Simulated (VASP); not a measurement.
# BN: convergence, surface energy

BN, slab, 16 atoms in the cell. RevPBE; PAW potentials N, B (PBE set). VASP 6.6.1.

Wanted: surface energy within 0.02 J/m²; top spacing change within 0.8 % of the bulk spacing; face levels within 0.05 eV.

Crystal: BN, F-43m; Vacuum (Å): 12; k-point spacing in the plane (1/Å): 0.35; Face: (1 1 0).

Face levels: vacuum level at each face, counted from the middle of the gap.

The series start from free planes on each face: 2; EDIFFG: -0.02; SCF threshold EDIFF (eV): 1e-6; ionic algorithm: IBRION 2; LREAL: .FALSE.; Cutoff ENCUT (eV): 525; atomic planes: 8. Each series keeps the choices made before it, and each single choice may use up half of a tolerance. Times cover all steps of a run.

## Free planes on each face

| Free planes on each face | Surface energy (J/m²) | Top spacing change (% of the bulk spacing) | Face levels, largest deviation (eV) | Time (s) |
|---|---|---|---|---|
| 1 | 2.605 | -10.10 | 0.073 | 203 |
| 2 | 2.540 | -12.13 | 0.003 | 310 |
| 3 | 2.536 | -12.21 | 0.002 | 261 |
| all (reference) | 2.535 | -12.12 | 0.000 | 272 |

Chosen: 2, the loosest value from which every tighter one stays within half of the tolerance.

## EDIFFG

| EDIFFG | Surface energy (J/m²) | Top spacing change (% of the bulk spacing) | Face levels, largest deviation (eV) | Time (s) |
|---|---|---|---|---|
| -0.1 | 2.540 | -12.03 | 0.009 | 239 |
| -0.05 | 2.540 | -12.03 | 0.009 | 220 |
| -0.02 | 2.540 | -12.13 | 0.003 | 310 |
| -0.01 | 2.540 | -12.08 | 0.000 | 280 |
| -0.005 (reference) | 2.540 | -12.07 | 0.000 | 308 |

Chosen: -0.1.

## SCF threshold EDIFF (eV)

| SCF threshold EDIFF (eV) | Surface energy (J/m²) | Top spacing change (% of the bulk spacing) | Face levels, largest deviation (eV) | Time (s) |
|---|---|---|---|---|
| 0.0001 | 2.540 | -12.05 | 0.018 | 138 |
| 1e-5 | 2.540 | -12.04 | 0.008 | 164 |
| 1e-6 | 2.540 | -12.03 | 0.013 | 239 |
| 1e-7 (reference) | 2.540 | -12.03 | 0.000 | 283 |

Chosen: 0.0001.

## Ionic algorithm

| Ionic algorithm | Surface energy (J/m²) | Top spacing change (% of the bulk spacing) | Face levels, largest deviation (eV) | Time (s) |
|---|---|---|---|---|
| IBRION 2 | 2.540 | -12.05 | 0.000 | 138 |
| IBRION 1 | 2.543 | -11.87 | 0.049 | 109 |
| IBRION 1, MAXMIX 40 | 2.542 | -11.92 | 0.025 | 110 |
| IBRION 2, POTIM 0.2 | 2.540 | -11.90 | 0.005 | 134 |
| IBRION 3 | 2.540 | -12.10 | 0.005 | 187 |

Chosen: IBRION 2; no other choice that stays within half of the tolerance saves 30 % of the time.

## LREAL

| LREAL | Surface energy (J/m²) | Top spacing change (% of the bulk spacing) | Face levels, largest deviation (eV) | Time (s) |
|---|---|---|---|---|
| .FALSE. | 2.540 | -12.05 | 0.000 | 138 |
| Auto | 0.701 | -12.05 | 0.000 | 182 |

Chosen: .FALSE..

## Cutoff ENCUT (eV)

| Cutoff ENCUT (eV) | Surface energy (J/m²) | Top spacing change (% of the bulk spacing) | Face levels, largest deviation (eV) | Time (s) |
|---|---|---|---|---|
| 400 | 2.545 | -11.86 | 0.008 | 101 |
| 460 | 2.542 | -11.95 | 0.004 | 126 |
| 525 | 2.540 | -12.05 | 0.000 | 138 |
| 600 (reference) | 2.541 | -12.05 | 0.000 | 179 |

Chosen: 400.

## Atomic planes

| Atomic planes | Surface energy (J/m²) | Top spacing change (% of the bulk spacing) | Face levels, largest deviation (eV) | Time (s) |
|---|---|---|---|---|
| 5 | 2.562 | -11.36 | 0.027 | 56 |
| 8 | 2.545 | -11.86 | 0.002 | 101 |
| 10 (reference) | 2.540 | -11.86 | 0.000 | 135 |

Chosen: 8.

## All choices together

| Input | Surface energy (J/m²) | Top spacing change (% of the bulk spacing) | Face levels, largest deviation (eV) | Time (s) |
|---|---|---|---|---|
| chosen settings | 2.545 | -11.86 | 0.017 | 101 |
| reference settings throughout | 2.537 | -12.16 | 0.000 | 899 |

The tolerance is met.

Values of the reference run: Face levels: 5.158, 5.158 eV.

## The input

INCAR.step1:
```
ALGO = Normal
EDIFF = 1E-4
ENCUT = 400
GGA = RE
ISMEAR = 0
KPAR = 4
LASPH = True
LCHARG = False
LREAL = False
LWAVE = False
NELM = 120
PREC = Accurate
SIGMA = 0.05
```

INCAR.step3, as INCAR.step1 but for:
```
+ AMIN = 0.01
+ DIPOL = 0.5 0.5 0.5
+ EDIFFG = -0.1
+ IBRION = 2
+ IDIPOL = 3
+ ISIF = 2
+ LDIPOL = True
+ LVACPOTAV = True
+ LVHAR = True
+ NSW = 80
```

KPOINTS.step1:
```
Automatic mesh
0
Gamma
  7 5 41
  0 0 0
```

KPOINTS.step2:
```
Automatic mesh
0
Gamma
  7 5 1
  0 0 0
```

POSCAR.step1:
```
BN
1.0
    2.5732968691      0.0000000000      0.0000000000
    0.0000000000      3.6391913324      0.0000000000
    1.2866484346      1.8195956662      1.2866484346
N B
1 1
Direct
    0.5000000000      0.2500000000      0.0000000000
    0.0000000000      0.0000000000      0.0000000000
```

POSCAR.step2:
```
BN
1.0
    2.5732968691      0.0000000000      0.0000000000
    0.0000000000      3.6391913324      0.0000000000
    0.0000000000      0.0000000000     21.0065390406
N B
8 8
Direct
    0.7500000000      0.5000000000      0.2856253469
    0.2500000000      0.0000000000      0.3468752477
    0.7500000000      0.5000000000      0.4081251487
    0.2500000000      0.0000000000      0.4693750495
    0.7500000000      0.5000000000      0.5306249505
    0.2500000000      0.0000000000      0.5918748513
    0.7500000000      0.5000000000      0.6531247523
    0.2500000000      0.0000000000      0.7143746531
    0.2500000000      0.2500000000      0.2856253469
    0.7500000000      0.7500000000      0.3468752477
    0.2500000000      0.2500000000      0.4081251487
    0.7500000000      0.7500000000      0.4693750495
    0.2500000000      0.2500000000      0.5306249505
    0.7500000000      0.7500000000      0.5918748513
    0.2500000000      0.2500000000      0.6531247523
    0.7500000000      0.7500000000      0.7143746531
```

POSCAR.step3:
```
BN
1.0
    2.5732968691      0.0000000000      0.0000000000
    0.0000000000      3.6391913324      0.0000000000
    0.0000000000      0.0000000000     21.0065390406
N B
8 8
Selective dynamics
Direct
    0.7500000000      0.5000000000      0.2856253469  T T T
    0.2500000000      0.0000000000      0.3468752477  T T T
    0.7500000000      0.5000000000      0.4081251487  F F F
    0.2500000000      0.0000000000      0.4693750495  F F F
    0.7500000000      0.5000000000      0.5306249505  F F F
    0.2500000000      0.0000000000      0.5918748513  F F F
    0.7500000000      0.5000000000      0.6531247523  T T T
    0.2500000000      0.0000000000      0.7143746531  T T T
    0.2500000000      0.2500000000      0.2856253469  T T T
    0.7500000000      0.7500000000      0.3468752477  T T T
    0.2500000000      0.2500000000      0.4081251487  F F F
    0.7500000000      0.7500000000      0.4693750495  F F F
    0.2500000000      0.2500000000      0.5306249505  F F F
    0.7500000000      0.7500000000      0.5918748513  F F F
    0.2500000000      0.2500000000      0.6531247523  T T T
    0.7500000000      0.7500000000      0.7143746531  T T T
```

Commands (each step's output is kept before the next begins):
```
cat potpaw_PBE.64/N/POTCAR potpaw_PBE.64/B/POTCAR > POTCAR
cp INCAR.step1 INCAR
cp KPOINTS.step1 KPOINTS
cp POSCAR.step1 POSCAR
mpirun -np 4 vasp_std > vasp.out
rm WAVECAR CHG
cp KPOINTS.step2 KPOINTS
cp POSCAR.step2 POSCAR
mpirun -np 4 vasp_std > vasp.out
rm WAVECAR CHG
cp INCAR.step3 INCAR
cp POSCAR.step3 POSCAR
mpirun -np 4 vasp_std > vasp.out
```

Limits: The face is cut as in the bulk; no reconstruction is tried; with LREAL = Auto it is the small bulk cell that breaks, not the slab.

The chosen input took VASP 6.6.1 101 s on 4 cores (AMD EPYC 9R45 (Zen 5)), a shared host.

## An input that fails: ionic step far too long

What the run shows: the program warns: no field-free region found.

Changes against the starting input:
```
(step 3)
- IBRION = 2
- NSW = 80
+ IBRION = 1
+ NSW = 30
+ POTIM = 3.0
```
